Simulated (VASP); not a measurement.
# CuPd (Pm-3m) in VASP: further runs

One crystal, CuPd, is run at these levels: PBEsol; tasks: density of states, electric field gradients.

Everything below comes from runs of VASP 6.6.1. Logs are shortened: lines on timing, memory, paths and dates and some standing lists are left out, and cuts for length are marked.

### 1 The crystal as given

The structure is cubic, space group Pm-3m (No. 221). The conventional cell has a = 2.988 Å, b = 2.988 Å, c = 2.988 Å, α = 90.00°, β = 90.00°, γ = 90.00°. Around Cu (site symmetry m-3m) lie 8 Pd at 2.59 Å. Around Pd (site symmetry m-3m) lie 8 Cu at 2.59 Å.

### 2 Density of states, PBEsol

POSCAR

```
CuPd
1.0
    2.9880000000      0.0000000000      0.0000000000
    0.0000000000      2.9880000000      0.0000000000
    0.0000000000      0.0000000000      2.9880000000
Cu Pd
1 1
Direct
    0.0000000000      0.0000000000      0.0000000000
    0.5000000000      0.5000000000      0.5000000000
```

INCAR.step1

```
ALGO = Normal
EDIFF = 1E-6
ENCUT = 520
GGA = PS
ISIF = 2
ISMEAR = -1
LASPH = T
LCHARG = T
LMAXMIX = 4
LREAL = F
LWAVE = F
NBANDS = 18
NELM = 60
PREC = Accurate
SIGMA = 0.05
```

KPOINTS.step1

```
k-points
0
Gamma
  14 14 14
```

INCAR.step2

```
ALGO = Normal
EDIFF = 1E-6
ENCUT = 520
GGA = PS
ICHARG = 11
ISIF = 2
ISMEAR = -5
LASPH = T
LCHARG = F
LMAXMIX = 4
LORBIT = 10
LREAL = F
LWAVE = F
NEDOS = 2001
NELM = 60
PREC = Accurate
SIGMA = 0.05
```

KPOINTS.step2

```
k-points
0
Gamma
  21 21 21
```

Potentials or basis: VASP PAW PBE potentials, release 64 (Cu, Pd).

Launch:

```bash
> cat potpaw_PBE.64/Cu/POTCAR potpaw_PBE.64/Pd/POTCAR > POTCAR
> cp INCAR.step1 INCAR
> cp KPOINTS.step1 KPOINTS
> mpirun -np 1 vasp_std > vasp.out
> cp INCAR.step2 INCAR
> cp KPOINTS.step2 KPOINTS
> mpirun -np 1 vasp_std > vasp.out
```

OUTCAR:

```text
EDIFF = 1E-6
   ENCUT = 520
   GGA = PS
   ICHARG = 11
   ISIF = 2
   ISMEAR = -5
   LASPH = T
   LORBIT = 10
   LREAL = F
   NELM = 60
   PREC = Accurate

 ion  position               nearest neighbor table
   1  0.000  0.000  0.000-   2 2.59   2 2.59   2 2.59   2 2.59   2 2.59   2 2.59   2 2.59   2 2.59

   2  0.500  0.500  0.500-   1 2.59   1 2.59   1 2.59   1 2.59   1 2.59   1 2.59   1 2.59   1 2.59

  LATTYP: Found a simple cubic cell.
 ALAT       =     2.9880000000

  Lattice vectors:

 A1 = (   2.9880000000,   0.0000000000,   0.0000000000)
 A2 = (   0.0000000000,   2.9880000000,   0.0000000000)
 A3 = (   0.0000000000,   0.0000000000,   2.9880000000)

Analysis of symmetry for initial positions (statically):
=====================================================================
 Subroutine PRICEL returns:
 Original cell was already a primitive cell.

 Routine SETGRP: Setting up the symmetry group for a
 simple cubic supercell.

 Subroutine GETGRP returns: Found 48 space group operations
 (whereof 48 operations were pure point group operations)
 out of a pool of 48 trial point group operations.

The static configuration has the point symmetry O_h .

Analysis of symmetry for dynamics (positions and initial velocities):
=====================================================================
 Subroutine PRICEL returns:
 Original cell was already a primitive cell.

 Routine SETGRP: Setting up the symmetry group for a
 simple cubic supercell.

 Subroutine GETGRP returns: Found 48 space group operations
 (whereof 48 operations were pure point group operations)
 out of a pool of 48 trial point group operations.

The dynamic configuration has the point symmetry O_h .

 Subroutine INISYM returns: Found 48 space group operations
 (whereof 48 operations are pure point group operations),
 and found     1 'primitive' translations

----------------------------------------------------------------------------------------

                                     Primitive cell

  volume of cell :      26.6773

  direct lattice vectors                    reciprocal lattice vectors
     2.988000000  0.000000000  0.000000000     0.334672021  0.000000000  0.000000000
     0.000000000  2.988000000  0.000000000     0.000000000  0.334672021  0.000000000
     0.000000000  0.000000000  2.988000000     0.000000000  0.000000000  0.334672021

  length of vectors
     2.988000000  2.988000000  2.988000000     0.334672021  0.334672021  0.334672021

  position of ions in fractional coordinates (direct lattice)
     0.000000000  0.000000000  0.000000000
     0.500000000  0.500000000  0.500000000

  ion indices of the primitive-cell ions
   primitive index   ion index
                 1           1
                 2           2

----------------------------------------------------------------------------------------

 KPOINTS: k-points

Automatic generation of k-mesh.
 Grid dimensions read from file:
 generate k-points for:   21   21   21

 Generating k-lattice:

  Cartesian coordinates                     Fractional coordinates (reciprocal lattice)
     0.015936763  0.000000000  0.000000000     0.047619048  0.000000000  0.000000000
     0.000000000  0.015936763  0.000000000     0.000000000  0.047619048  0.000000000
     0.000000000  0.000000000  0.015936763     0.000000000  0.000000000  0.047619048

  Length of vectors
     0.015936763  0.015936763  0.015936763

  Shift w.r.t. Gamma in fractional coordinates (k-lattice)
     0.000000000  0.000000000  0.000000000

 TETIRR: Found   4601 inequivalent tetrahedra from    55566

 Subroutine IBZKPT returns following result:
 ===========================================

 Found    286 irreducible k-points:

 Following reciprocal coordinates:
            Coordinates               Weight
  0.000000  0.000000  0.000000      1.000000
  0.047619  0.000000  0.000000      6.000000
  0.095238  0.000000  0.000000      6.000000
  0.142857  0.000000  0.000000      6.000000
  0.190476  0.000000  0.000000      6.000000
  0.238095  0.000000  0.000000      6.000000
[... 16 lines left out ...]
  0.142857  0.095238  0.000000     24.000000
  0.190476  0.095238  0.000000     24.000000
 [... further k-points ...]
   k-points           NKPTS =    286   k-points in BZ     NKDIM =    286   number of bands    NBANDS=     14
   number of dos      NEDOS =   2001   number of ions     NIONS =      2
   total plane-waves  NPLWV =  13824
   dimension x,y,z NGX =    24 NGY =   24 NGZ =   24
   dimension x,y,z NGXF=    48 NGYF=   48 NGZF=   48
   ions per type =               1   1
   NGX,Y,Z   is equivalent  to a cutoff of  13.35, 13.35, 13.35 a.u.
   NGXF,Y,Z  is equivalent  to a cutoff of  26.71, 26.71, 26.71 a.u.
 SYSTEM =  unknown system
   PREC   = accura    normal or accurate (medium, high low for compatibility)
   ISTART =      0    job   : 0-new  1-cont  2-samecut
   ICHARG =     11    charge: 1-file 2-atom 10-const
   ISPIN  =      1    spin polarized calculation?
   LNONCOLLINEAR =      F non collinear calculations
   LSORBIT =      F    spin-orbit coupling
   LASPH  =      T    aspherical Exc in radial PAW
   ENCUT  =  520.0 eV  38.22 Ry    6.18 a.u.   5.56  5.56  5.56*2*pi/ulx,y,z
   NELM   =     60;   NELMIN=  2; NELMDL=  0     # of ELM steps
   EDIFF  = 0.1E-05   stopping-criterion for ELM
   LREAL  =      F    real-space projection
   EDIFFG = 0.1E-04   stopping-criterion for IOM
   NSW    =      0    number of steps for IOM
   IBRION =     -1    ionic relax: 0-MD 1-quasi-New 2-CG
   NFREE  =      0    steps in history (QN), initial steepest desc. (CG)
   ISIF   =      2    stress and relaxation
   ISYM   =      2    0-nonsym 1-usesym 2-fastsym
   POTIM  = 0.5000    time-step for ionic-motion
   TEBEG  =    0.0;   TEEND  =   0.0 temperature during run
   PSTRESS=    0.0 pullay stress
   NELECT =      21.0000    total number of electrons
   NUPDOWN=      -1.0000    fix difference up-down
   EMIN   =  10.00;   EMAX   =-10.00  energy-range for DOS
   EFERMI =   0.00;   METHOD = LEGACY
   ISMEAR =    -5;   SIGMA  =   0.05  broadening in eV -4-tet -1-fermi 0-gaus
   EFERMI_NEDOS =   21; number of points for ismear=-14 and -15
   IALGO  =     38    algorithm
   IMIX   =      4    mixing-type and parameters
     AMIX     =   0.40;   BMIX     =  1.00
     AMIX_MAG =   1.60;   BMIX_MAG =  1.00
  volume/ion in A,a.u.               =      13.34        90.01
  Fermi-wavevector in a.u.,A,eV,Ry     =   1.511590  2.856491 31.088010  2.284904
  Thomas-Fermi vector in A             =   2.621627
   LORBIT       =     10    0 simple, 1 ext, 2 COOP (PROOUT), +10 PAW based schemes
   GGA     = PS    functional components
   LHFCALC =     F    Hartree Fock is set to
   AEXX    =    0.0000 exact exchange contribution
   IVDW    =     0    specifies the selected vdW correction
   LEPSILON=     F    determine dielectric tensor
   LRPA    =     F    only Hartree local field effects (RPA)
 non-spin polarized calculation
 Fermi weights with tetrahedron method with Bloechl corrections
  energy-cutoff  :      520.00
  volume of cell :       26.68
 maximum number of plane-waves:       739
 NGX is ok and might be reduce to    24

 number of electron      21.0000025 magnetization

 Free energy of the ion-electron system (eV)
  ---------------------------------------------------
  ext. energy  EPLUGINS =         0.00000000
  ---------------------------------------------------
  free energy    TOTEN  =       -10.48483277 eV

  energy without entropy =      -10.48483277  energy(sigma->0) =      -10.48483277

 E-fermi :   8.1313     XC(G=0): -13.1281

 val. band max:        8.1817551881   @ k =   0.4762   0.4762   0.0000
 cond. band min:       8.1137383015   @ k =   0.4286   0.3333   0.0000
 fundamental gap:     -0.0680168866
 Fermi energy:         8.1312768099

 k-point     1 :       0.0000    0.0000    0.0000
  band No.  band energies     occupation
      1       0.3719      2.00000
      2       3.6687      2.00000
      3       3.6687      2.00000
      4       5.7535      2.00000
      5       5.7535      2.00000
      6       5.7535      2.00000
      7       7.0796      2.00000
      8       7.0796      2.00000
      9       8.0519      2.00000
     10       8.0519      2.00000
     11       8.0519      2.00000
     12      17.0883      0.00000
     13      17.0883      0.00000
     14      17.0883      0.00000

 k-point     2 :       0.0476    0.0000    0.0000
  band No.  band energies     occupation
      1       0.4157      2.00000
      2       3.6862      2.00000
      3       3.6911      2.00000
      4       5.7530      2.00000
      5       5.7530      2.00000
      6       5.7649      2.00000
      7       7.0617      2.00000
      8       7.0867      2.00000
      9       8.0103      2.00000
     10       8.0103      2.00000
     11       8.0394      2.00000
     12      16.7984      0.00000
     13      17.1790      0.00000
     14      17.1790      0.00000

 k-point     3 :       0.0952    0.0000    0.0000
  band No.  band energies     occupation
      1       0.5461      2.00000
      2       3.7381      2.00000
      3       3.7563      2.00000
      4       5.7521      2.00000
      5       5.7521      2.00000
      6       5.7987      2.00000
      7       7.0083      2.00000
      8       7.1080      2.00000
      9       7.8917      2.00000
     10       7.8917      2.00000
     11       8.0022      2.00000
     12      16.0569      0.00000
     13      17.4446      0.00000
     14      17.4446      0.00000
[... 324 lines left out ...]
 k-point    23 :       0.1429    0.0952    0.0000
  band No.  band energies     occupation
      1       0.9274      2.00000
      2       3.8908      2.00000
      3       3.9420      2.00000
      4       5.6296      2.00000
      5       5.7382      2.00000
      6       6.0182      2.00000
      7       6.9379      2.00000
      8       7.1100      2.00000
      9       7.4425      2.00000
     10       7.5571      2.00000
     11       8.0467      2.00000
     12      15.3627      0.00000
     13      16.7802      0.00000
     14      18.1775      0.00000

 k-point    24 :       0.1905    0.0952    0.0000
  band No.  band energies     occupation
      1       1.2136      2.00000
      2       3.9975      2.00000
      3       4.0748      2.00000
      4       5.6036      2.00000
      5       5.7333      2.00000
      6       6.1212      2.00000
      7       6.8390      2.00000
      8       7.1550      2.00000
      9       7.2158      2.00000
     10       7.3470      2.00000
     11       7.9985      2.00000
     12      14.2888      0.00000
     13      17.2725      0.00000
     14      18.7086      0.00000

 [... further k-points ...]
[... 5 lines left out ...]
  --------------------------------------------------------------------------------------
  -------------------------------------------------------------------------------------
  Total       -0.3835482     -0.3835482     -0.3835482     -0.0000000     -0.0000000     -0.0000000
  in kB      -23.0350279    -23.0350279    -23.0350279     -0.0000000     -0.0000000     -0.0000000
  external PRESSURE =     -23.0350279 kB  Pullay stress =       0.0000000 kB

 VOLUME and BASIS-vectors are now :
 -----------------------------------------------------------------------------
  energy-cutoff  :      520.00
  volume of cell :       26.68
      direct lattice vectors                 reciprocal lattice vectors
     2.988000000  0.000000000  0.000000000     0.334672021  0.000000000  0.000000000
     0.000000000  2.988000000  0.000000000     0.000000000  0.334672021  0.000000000
     0.000000000  0.000000000  2.988000000     0.000000000  0.000000000  0.334672021

 POSITION                                       TOTAL-FORCE (eV/Angst)
 -----------------------------------------------------------------------------------
      0.00000      0.00000      0.00000         0.000000      0.000000      0.000000
      1.49400      1.49400      1.49400         0.000000      0.000000      0.000000
 -----------------------------------------------------------------------------------
    total drift:                                0.000000      0.000000     -0.000000

  FREE ENERGIE OF THE ION-ELECTRON SYSTEM (eV)
  ---------------------------------------------------
  free  energy   TOTEN  =       -10.4848327735 eV

  energy  without entropy=      -10.4848327735  energy(sigma->0) =      -10.48483277

 total charge

# of ion       s       p       d       tot
------------------------------------------
    1        0.443   0.349   9.182   9.974
    2        0.461   0.469   8.559   9.488
--------------------------------------------------
tot          0.903   0.818  17.741  19.462
```

Run time: 34 s. Hardware: 1 thread of Intel Xeon 6975P-C (Granite Rapids), shared host; peak memory 0.24 GiB.

Results:

| Property | Result |
| --- | --- |
| Valence electrons inside the program's atomic spheres | Cu 9.97; Pd 9.49 |

States per cell in windows of 1 eV (zero at the Fermi level; states under -8 eV left out):
| from (eV) | total | Pd2_d | Cu1_d | Pd2_p | Cu1_p | Cu1_s | Pd2_s |
| --- | --- | --- | --- | --- | --- | --- | --- |
| -8.0 | 0.07 | 0.00 | 0.00 | 0.00 | 0.00 | 0.02 | 0.02 |
| -7.0 | 0.20 | 0.00 | 0.00 | 0.01 | 0.01 | 0.05 | 0.06 |
| -6.0 | 0.45 | 0.08 | 0.02 | 0.03 | 0.02 | 0.09 | 0.10 |
| -5.0 | 1.88 | 0.86 | 0.29 | 0.07 | 0.05 | 0.18 | 0.12 |
| -4.0 | 4.01 | 2.05 | 1.27 | 0.08 | 0.10 | 0.03 | 0.09 |
| -3.0 | 4.43 | 1.56 | 2.25 | 0.16 | 0.08 | 0.02 | 0.04 |
| -2.0 | 5.22 | 1.60 | 3.28 | 0.06 | 0.06 | 0.02 | 0.02 |
| -1.0 | 4.59 | 2.39 | 1.95 | 0.06 | 0.04 | 0.03 | 0.02 |
| 0.0 | 0.49 | 0.18 | 0.15 | 0.05 | 0.03 | 0.02 | 0.02 |
| 1.0 | 0.57 | 0.22 | 0.07 | 0.07 | 0.06 | 0.02 | 0.05 |
| 2.0 | 0.56 | 0.17 | 0.07 | 0.10 | 0.07 | 0.02 | 0.04 |
| 3.0 | 0.48 | 0.12 | 0.05 | 0.10 | 0.07 | 0.02 | 0.03 |
| 4.0 | 0.39 | 0.09 | 0.04 | 0.09 | 0.06 | 0.02 | 0.02 |
| 5.0 | 0.29 | 0.06 | 0.03 | 0.07 | 0.05 | 0.01 | 0.01 |
| 6.0 | 0.31 | 0.06 | 0.02 | 0.05 | 0.04 | 0.06 | 0.02 |
| 7.0 | 0.91 | 0.18 | 0.07 | 0.10 | 0.07 | 0.18 | 0.13 |

Caveat: the PAW data sets were made with another functional, which shifts forces and pressure a little; tetrahedron occupations give inexact forces and stress in metals.

### 3 Electric field gradients, PBEsol (volume scaled by 0.94, crystal datasets)

INCAR

```
SYSTEM = CuPd
ALGO = Normal ; EDIFF = 1E-8
ENCUT = 520 ; GGA = PS
ISIF = 2 ; ISMEAR = -1
LASPH = .True. ; LCHARG = .False.
LEFG = .True. ; LREAL = .False.
LWAVE = .False. ; NBANDS = 18
NELM = 60 ; PREC = Accurate
SIGMA = 0.05
```

KPOINTS

```
k-points
0
Gamma
  14 14 14
  0 0 0
```

POSCAR

```
CuPd
1.0
    2.9270032928      0.0000000000      0.0000000000
    0.0000000000      2.9270032928      0.0000000000
    0.0000000000      0.0000000000      2.9270032928
Cu Pd
1 1
Direct
    0.0000000000      0.0000000000      0.0000000000
    0.5000000000      0.5000000000      0.5000000000
```

Potentials or basis: VASP PAW PBE potentials, release 64 (Cu, Pd).

Launch:

```bash
> cat potpaw_PBE.64/Cu/POTCAR potpaw_PBE.64/Pd/POTCAR > POTCAR
> mpirun -np 1 vasp_std > vasp.out
```

OUTCAR:

```text
SYSTEM = CuPd
   EDIFF = 1E-8
   ENCUT = 520
   GGA = PS
   ISIF = 2
   ISMEAR = -1
   LASPH = .True.
   LREAL = .False.
   NELM = 60
   PREC = Accurate

 ion  position               nearest neighbor table
   1  0.000  0.000  0.000-   2 2.53   2 2.53   2 2.53   2 2.53   2 2.53   2 2.53   2 2.53   2 2.53

   2  0.500  0.500  0.500-   1 2.53   1 2.53   1 2.53   1 2.53   1 2.53   1 2.53   1 2.53   1 2.53

  LATTYP: Found a simple cubic cell.
 ALAT       =     2.9270032928

  Lattice vectors:

 A1 = (   2.9270032928,   0.0000000000,   0.0000000000)
[... 719 lines left out ...]
  free  energy   TOTEN  =       -10.4782091157 eV

  energy  without entropy=      -10.4654747158  energy(sigma->0) =      -10.47184192

 Electric field gradients (V/A^2)
---------------------------------------------------------------------
 ion       V_xx      V_yy      V_zz      V_xy      V_xz      V_yz
---------------------------------------------------------------------
   1      -0.000    -0.000     0.000     0.000     0.000    -0.000
   2      -0.000     0.000    -0.000    -0.000    -0.000    -0.000
---------------------------------------------------------------------

 Electric field gradients after diagonalization (V/A^2)
 (convention: |V_zz| > |V_xx| > |V_yy|)
----------------------------------------------------------------------
 ion       V_xx      V_yy      V_zz     asymmetry (V_yy - V_xx)/ V_zz
----------------------------------------------------------------------
   1      -0.000     0.000    -0.000      -0.832
   2      -0.000     0.000    -0.000      -0.243
----------------------------------------------------------------------

           NMR quadrupolar parameters

 Cq : quadrupolar parameter    Cq=e*Q*V_zz/h
 eta: asymmetry parameters     (V_yy - V_xx)/ V_zz
 Q  : nuclear electric quadrupole moment in mb (millibarn)
----------------------------------------------------------------------
 ion       Cq(MHz)       eta       Q (mb)
----------------------------------------------------------------------
   1      -0.000      -0.832       1.000
   2      -0.000      -0.243       1.000
----------------------------------------------------------------------
```

stdout:

```text
POSCAR found type information on POSCAR CuPd
 POSCAR found :  2 types and       2 ions
 scaLAPACK will be used
 -----------------------------------------------------------------------------
|                                                                             |
|                                                                             |
|     You enforced a specific xc type in the INCAR file but a different       |
|     I HOPE YOU KNOW WHAT YOU ARE DOING!                                     |
|                                                                             |
 -----------------------------------------------------------------------------

 LDA part: xc-table for (Slater+PW92), standard interpolation
 POSCAR, INCAR and KPOINTS ok, starting setup
 FFT: planning ... GRIDC
 FFT: planning ... GRID_SOFT
 FFT: planning ... GRID
 WAVECAR not read
 entering main loop
ion   1

ion   2
```

Wall time 52 s (1 thread of Intel Xeon 8259CL, shared host); peak memory 0.18 GiB.

What came out:

```
Free energy            : -10.4782 eV
Pressure               : 7.4 GPa
Band gap on the k mesh : none (metal or under the smearing width)
```

Electric field gradients, principal values (V/Å²):
```
atom    Vxx    Vyy    Vzz
1 Cu  0.000  0.000  0.000
2 Pd  0.000  0.000  0.000
```

Caveat: the PAW data sets were made with another functional, which shifts forces and pressure a little.

(Part 1 of 2 ends here.)
